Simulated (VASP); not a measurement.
# LaRu2 (P6/mmm) in VASP: single point with PBE

Aim: the single point of LaRu2 with PBE.

All numbers are computed with VASP 6.6.1; they aren't measurements. Logs are shortened: lines on timing, memory, paths and dates and some standing lists are left out, and cuts for length are marked.

### Step 1. The cell of the first run

The structure is hexagonal, space group P6/mmm (No. 191). The conventional cell has a = 3.687 Å, b = 3.687 Å, c = 4.319 Å, α = 90.00°, β = 90.00°, γ = 120.00°. Within 4.0 Å of La (site symmetry 6/mmm) lie 12 Ru at 3.03 Å and 6 La at 3.69 Å. Within 2.8 Å of Ru (site symmetry -6m2) lie 3 Ru at 2.13 Å.

The cell was generated, and may not be a known phase.

### Step 2. Single point, PBE

Contents of INCAR:

```
SYSTEM = LaRu2
  PREC = Accurate
  ENCUT = 500
  EDIFF = 1E-6
  ISMEAR = 0
  SIGMA = 0.1
  LREAL = .FALSE.
  LASPH = .TRUE.
  NELM = 200
  ALGO = Normal
  ISIF = 2
  LWAVE = .FALSE.
  LCHARG = .TRUE.
  GGA = PE
  LELF = .TRUE.
  LVHAR = .TRUE.
  NBANDS = 26
  GGA_COMPAT = .FALSE.
  LMAXMIX = 6
```

Contents of KPOINTS:

```
Automatic mesh
0
G
  6 6 4
  0 0 0
```

Contents of POSCAR:

```
LaRu2
1.0
    3.6866332300      0.0000000000      0.0000000000
   -1.8433166100      3.1927180300      0.0000000000
    0.0000000000      0.0000000000      4.3190779600
La Ru
1 2
Direct
    0.0000000000      0.0000000000      0.0000000000
    0.3333333300      0.6666666700      0.5000000000
    0.6666666700      0.3333333300      0.5000000000
```

Potentials or basis: VASP PAW PBE potentials, release 64 (La, Ru_pv).

The run is started by

```bash
$ cat potpaw_PBE.64/La/POTCAR potpaw_PBE.64/Ru_pv/POTCAR > POTCAR
$ mpirun -np 1 vasp_std > vasp.out
```

OUTCAR:

```text
SYSTEM = LaRu2
   PREC = Accurate
   ENCUT = 500
   EDIFF = 1E-6
   ISMEAR = 0
   LREAL = .FALSE.
   LASPH = .TRUE.
   NELM = 200
   ISIF = 2
   GGA = PE

 ion  position               nearest neighbor table
   1  0.000  0.000  0.000-   2 3.03   3 3.03   2 3.03   3 3.03   2 3.03   2 3.03   3 3.03   3 3.03
                             3 3.03   3 3.03   2 3.03   2 3.03
   2  0.333  0.667  0.500-   3 2.13   3 2.13   3 2.13   1 3.03   1 3.03   1 3.03   1 3.03   1 3.03
                             1 3.03
   3  0.667  0.333  0.500-   2 2.13   2 2.13   2 2.13   1 3.03   1 3.03   1 3.03   1 3.03   1 3.03
                             1 3.03

  LATTYP: Found a hexagonal cell.
 ALAT       =     3.6866332300
 C/A-ratio  =     1.1715507593

  Lattice vectors:

 A1 = (   3.6866332300,   0.0000000000,   0.0000000000)
 A2 = (  -1.8433166100,   3.1927180300,   0.0000000000)
 A3 = (   0.0000000000,   0.0000000000,   4.3190779600)

Analysis of symmetry for initial positions (statically):
=====================================================================
 Subroutine PRICEL returns:
 Original cell was already a primitive cell.

 Routine SETGRP: Setting up the symmetry group for a
 hexagonal supercell.

 Subroutine GETGRP returns: Found 24 space group operations
 (whereof 24 operations were pure point group operations)
 out of a pool of 24 trial point group operations.

The static configuration has the point symmetry D_6h.

Analysis of symmetry for dynamics (positions and initial velocities):
=====================================================================
 Subroutine PRICEL returns:
 Original cell was already a primitive cell.

 Routine SETGRP: Setting up the symmetry group for a
 hexagonal supercell.

 Subroutine GETGRP returns: Found 24 space group operations
 (whereof 24 operations were pure point group operations)
 out of a pool of 24 trial point group operations.

The dynamic configuration has the point symmetry D_6h.

 Subroutine INISYM returns: Found 24 space group operations
 (whereof 24 operations are pure point group operations),
 and found     1 'primitive' translations

----------------------------------------------------------------------------------------

                                     Primitive cell

  volume of cell :      50.8372

  direct lattice vectors                    reciprocal lattice vectors
     3.686633230  0.000000000  0.000000000     0.271250200  0.156606375  0.000000000
    -1.843316610  3.192718030  0.000000000     0.000000000  0.313212752  0.000000000
     0.000000000  0.000000000  4.319077960     0.000000000  0.000000000  0.231530898

  length of vectors
     3.686633230  3.686633226  4.319077960     0.313212752  0.313212752  0.231530898

  position of ions in fractional coordinates (direct lattice)
     0.000000000  0.000000000  0.000000000
     0.333333330  0.666666670  0.500000000
     0.666666670  0.333333330  0.500000000

  ion indices of the primitive-cell ions
   primitive index   ion index
                 1           1
                 2           2
                 3           3

----------------------------------------------------------------------------------------

 KPOINTS: Automatic mesh

Automatic generation of k-mesh.
 Grid dimensions read from file:
 generate k-points for:    6    6    4

 Generating k-lattice:

  Cartesian coordinates                     Fractional coordinates (reciprocal lattice)
     0.045208367  0.026101063  0.000000000     0.166666667 -0.000000000  0.000000000
     0.000000000  0.052202125  0.000000000     0.000000000  0.166666667  0.000000000
     0.000000000  0.000000000  0.057882725     0.000000000  0.000000000  0.250000000

  Length of vectors
     0.052202125  0.052202125  0.057882725

  Shift w.r.t. Gamma in fractional coordinates (k-lattice)
     0.000000000  0.000000000  0.000000000

 Subroutine IBZKPT returns following result:
 ===========================================

 Found     21 irreducible k-points:

 Following reciprocal coordinates:
            Coordinates               Weight
  0.000000  0.000000  0.000000      1.000000
  0.166667  0.000000  0.000000      6.000000
  0.333333  0.000000  0.000000      6.000000
  0.500000  0.000000  0.000000      3.000000
  0.166667  0.166667  0.000000      6.000000
  0.333333  0.166667  0.000000     12.000000
[... 13 lines left out ...]
  0.333333  0.166667  0.500000     12.000000
  0.333333  0.333333  0.500000      2.000000
   k-points           NKPTS =     21   k-points in BZ     NKDIM =     21   number of bands    NBANDS=     26
   number of dos      NEDOS =    301   number of ions     NIONS =      3
   total plane-waves  NPLWV =  25088
   dimension x,y,z NGX =    28 NGY =   28 NGZ =   32
   dimension x,y,z NGXF=    56 NGYF=   56 NGZF=   64
   ions per type =               1   2
   NGX,Y,Z   is equivalent  to a cutoff of  12.63, 12.63, 12.32 a.u.
   NGXF,Y,Z  is equivalent  to a cutoff of  25.25, 25.25, 24.63 a.u.
 SYSTEM =  LaRu2
   PREC   = accura    normal or accurate (medium, high low for compatibility)
   ISTART =      0    job   : 0-new  1-cont  2-samecut
   ICHARG =      2    charge: 1-file 2-atom 10-const
   ISPIN  =      1    spin polarized calculation?
   LNONCOLLINEAR =      F non collinear calculations
   LSORBIT =      F    spin-orbit coupling
   LASPH  =      T    aspherical Exc in radial PAW
   ENCUT  =  500.0 eV  36.75 Ry    6.06 a.u.   6.72  6.72  7.87*2*pi/ulx,y,z
   NELM   =    200;   NELMIN=  2; NELMDL= -5     # of ELM steps
   EDIFF  = 0.1E-05   stopping-criterion for ELM
   LREAL  =      F    real-space projection
   EDIFFG = 0.1E-04   stopping-criterion for IOM
   NSW    =      0    number of steps for IOM
   IBRION =     -1    ionic relax: 0-MD 1-quasi-New 2-CG
   NFREE  =      0    steps in history (QN), initial steepest desc. (CG)
   ISIF   =      2    stress and relaxation
   ISYM   =      2    0-nonsym 1-usesym 2-fastsym
   POTIM  = 0.5000    time-step for ionic-motion
   TEBEG  =    0.0;   TEEND  =   0.0 temperature during run
   PSTRESS=    0.0 pullay stress
   NELECT =      39.0000    total number of electrons
   NUPDOWN=      -1.0000    fix difference up-down
   EMIN   =  10.00;   EMAX   =-10.00  energy-range for DOS
   EFERMI =   0.00;   METHOD = LEGACY
   ISMEAR =     0;   SIGMA  =   0.10  broadening in eV -4-tet -1-fermi 0-gaus
   EFERMI_NEDOS =   21; number of points for ismear=-14 and -15
   IALGO  =     38    algorithm
   IMIX   =      4    mixing-type and parameters
     AMIX     =   0.40;   BMIX     =  1.00
     AMIX_MAG =   1.60;   BMIX_MAG =  1.00
  volume/ion in A,a.u.               =      16.95       114.36
  Fermi-wavevector in a.u.,A,eV,Ry     =   1.498658  2.832053 30.558354  2.245976
  Thomas-Fermi vector in A             =   2.610389
   LORBIT       =      0    0 simple, 1 ext, 2 COOP (PROOUT), +10 PAW based schemes
   GGA     = PE    functional components
   LHFCALC =     F    Hartree Fock is set to
   AEXX    =    0.0000 exact exchange contribution
   IVDW    =     0    specifies the selected vdW correction
   LEPSILON=     F    determine dielectric tensor
   LRPA    =     F    only Hartree local field effects (RPA)
 non-spin polarized calculation
 Gauss-broadening in eV      SIGMA  =   0.10
  energy-cutoff  :      500.00
  volume of cell :       50.84
 maximum number of plane-waves:      1332
 NGX is ok and might be reduce to    28
   NGX = 13   NGY = 13   NGZ = 15

 number of electron      39.0000001 magnetization

 Free energy of the ion-electron system (eV)
  ---------------------------------------------------
  ext. energy  EPLUGINS =         0.00000000
  ---------------------------------------------------
  free energy    TOTEN  =       -19.57972885 eV

  energy without entropy =      -19.56263362  energy(sigma->0) =      -19.57118123

 E-fermi :  13.1755     XC(G=0): -12.7432

 val. band max:       13.1375173585   @ k =   0.1667   0.0000   0.5000
 cond. band min:      13.1899681390   @ k =   0.1667   0.1667   0.5000
 fundamental gap:      0.0524507806
 Fermi energy:        13.1755218736

 k-point     1 :       0.0000    0.0000    0.0000
  band No.  band energies     occupation
      1     -31.6016      2.00000
      2     -31.6016      2.00000
      3     -30.2445      2.00000
      4     -29.4283      2.00000
      5     -29.0221      2.00000
      6     -29.0221      2.00000
[... 18 lines left out ...]
     25      15.6671      0.00000
     26      16.6562      0.00000

 k-point     2 :       0.1667    0.0000    0.0000
  band No.  band energies     occupation
      1     -31.6626      2.00000
      2     -31.4807      2.00000
      3     -30.1974      2.00000
      4     -29.4779      2.00000
      5     -29.1451      2.00000
      6     -28.9427      2.00000
[... 18 lines left out ...]
     25      15.8117      0.00000
     26      16.6656      0.00000

 k-point     3 :       0.3333    0.0000    0.0000
  band No.  band energies     occupation
      1     -31.7753      2.00000
      2     -31.1930      2.00000
      3     -30.0752      2.00000
      4     -29.6049      2.00000
      5     -29.4355      2.00000
      6     -28.7930      2.00000
[... 18 lines left out ...]
     25      16.5644      0.00000
     26      16.6284      0.00000

 k-point     4 :       0.5000    0.0000    0.0000
  band No.  band energies     occupation
      1     -31.8278      2.00000
      2     -31.0074      2.00000
      3     -29.9766      2.00000
      4     -29.7059      2.00000
      5     -29.6218      2.00000
      6     -28.7220      2.00000
[... 18 lines left out ...]
     25      16.1673      0.00000
     26      16.3127      0.00000
[... 409 lines left out ...]
      1     -31.7716      2.00000
      2     -31.2343      2.00000
      3     -30.1175      2.00000
      4     -29.5696      2.00000
      5     -29.3940      2.00000
      6     -28.8033      2.00000
[... 18 lines left out ...]
     25      16.1898      0.00000
     26      16.5339      0.00000

 k-point    20 :       0.3333    0.1667    0.5000
  band No.  band energies     occupation
      1     -31.8811      2.00000
      2     -30.8662      2.00000
      3     -29.9811      2.00000
      4     -29.7659      2.00000
      5     -29.7082      2.00000
      6     -28.6629      2.00000
[... 18 lines left out ...]
     25      16.1882      0.00000
     26      16.6323      0.00000

 k-point    21 :       0.3333    0.3333    0.5000
  band No.  band energies     occupation
      1     -31.9511      2.00000
      2     -30.3183      2.00000
      3     -30.3183      2.00000
      4     -29.8450      2.00000
      5     -29.8450      2.00000
      6     -28.5788      2.00000
[... 18 lines left out ...]
     25      16.0900      0.00000
     26      16.7967      0.00000

------------------------ aborting loop because EDIFF is reached ----------------------------------------

  FORCE on cell =-STRESS in cart. coord.  units (eV):
  Direction    XX          YY          ZZ          XY          YZ          ZX
  --------------------------------------------------------------------------------------
  -------------------------------------------------------------------------------------
  Total       29.9238237     29.9238237     13.6522009      0.0000000      0.0000000     -0.0000000
  in kB      943.0747744    943.0747734    430.2607304      0.0000015      0.0000000     -0.0000000
  external PRESSURE =     772.1367594 kB  Pullay stress =       0.0000000 kB

 VOLUME and BASIS-vectors are now :
 -----------------------------------------------------------------------------
  energy-cutoff  :      500.00
  volume of cell :       50.84
      direct lattice vectors                 reciprocal lattice vectors
     3.686633230  0.000000000  0.000000000     0.271250200  0.156606375  0.000000000
    -1.843316610  3.192718030  0.000000000     0.000000000  0.313212752  0.000000000
     0.000000000  0.000000000  4.319077960     0.000000000  0.000000000  0.231530898

 POSITION                                       TOTAL-FORCE (eV/Angst)
 -----------------------------------------------------------------------------------
      0.00000      0.00000      0.00000        -0.000000      0.000000      0.000000
     -0.00000      2.12848      2.15954         0.000000     -0.000000      0.000000
      1.84332      1.06424      2.15954        -0.000000      0.000000     -0.000000
 -----------------------------------------------------------------------------------
    total drift:                                0.000000      0.000000      0.000000

  FREE ENERGIE OF THE ION-ELECTRON SYSTEM (eV)
  ---------------------------------------------------
  free  energy   TOTEN  =       -19.5797288465 eV

  energy  without entropy=      -19.5626336152  energy(sigma->0) =      -19.57118123
```

Run time: 26 s. Hardware: 1 thread of Intel Xeon 8481C, shared host; peak memory 0.19 GiB.

What came out:

* Free energy: -19.5797 eV
* Pressure: 77.2 GPa
* Band gap on the k mesh: zero (an odd number of electrons rules out a gap without spin polarisation)

Caveat: the k points lie up to 0.36 Å⁻¹ apart, too coarse for converged energies and pressures of a metal; spin-orbit coupling is left out, which moves the levels of the heavy elements.

The gap in the log of VASP goes by the Fermi energy; the results here count the filled bands.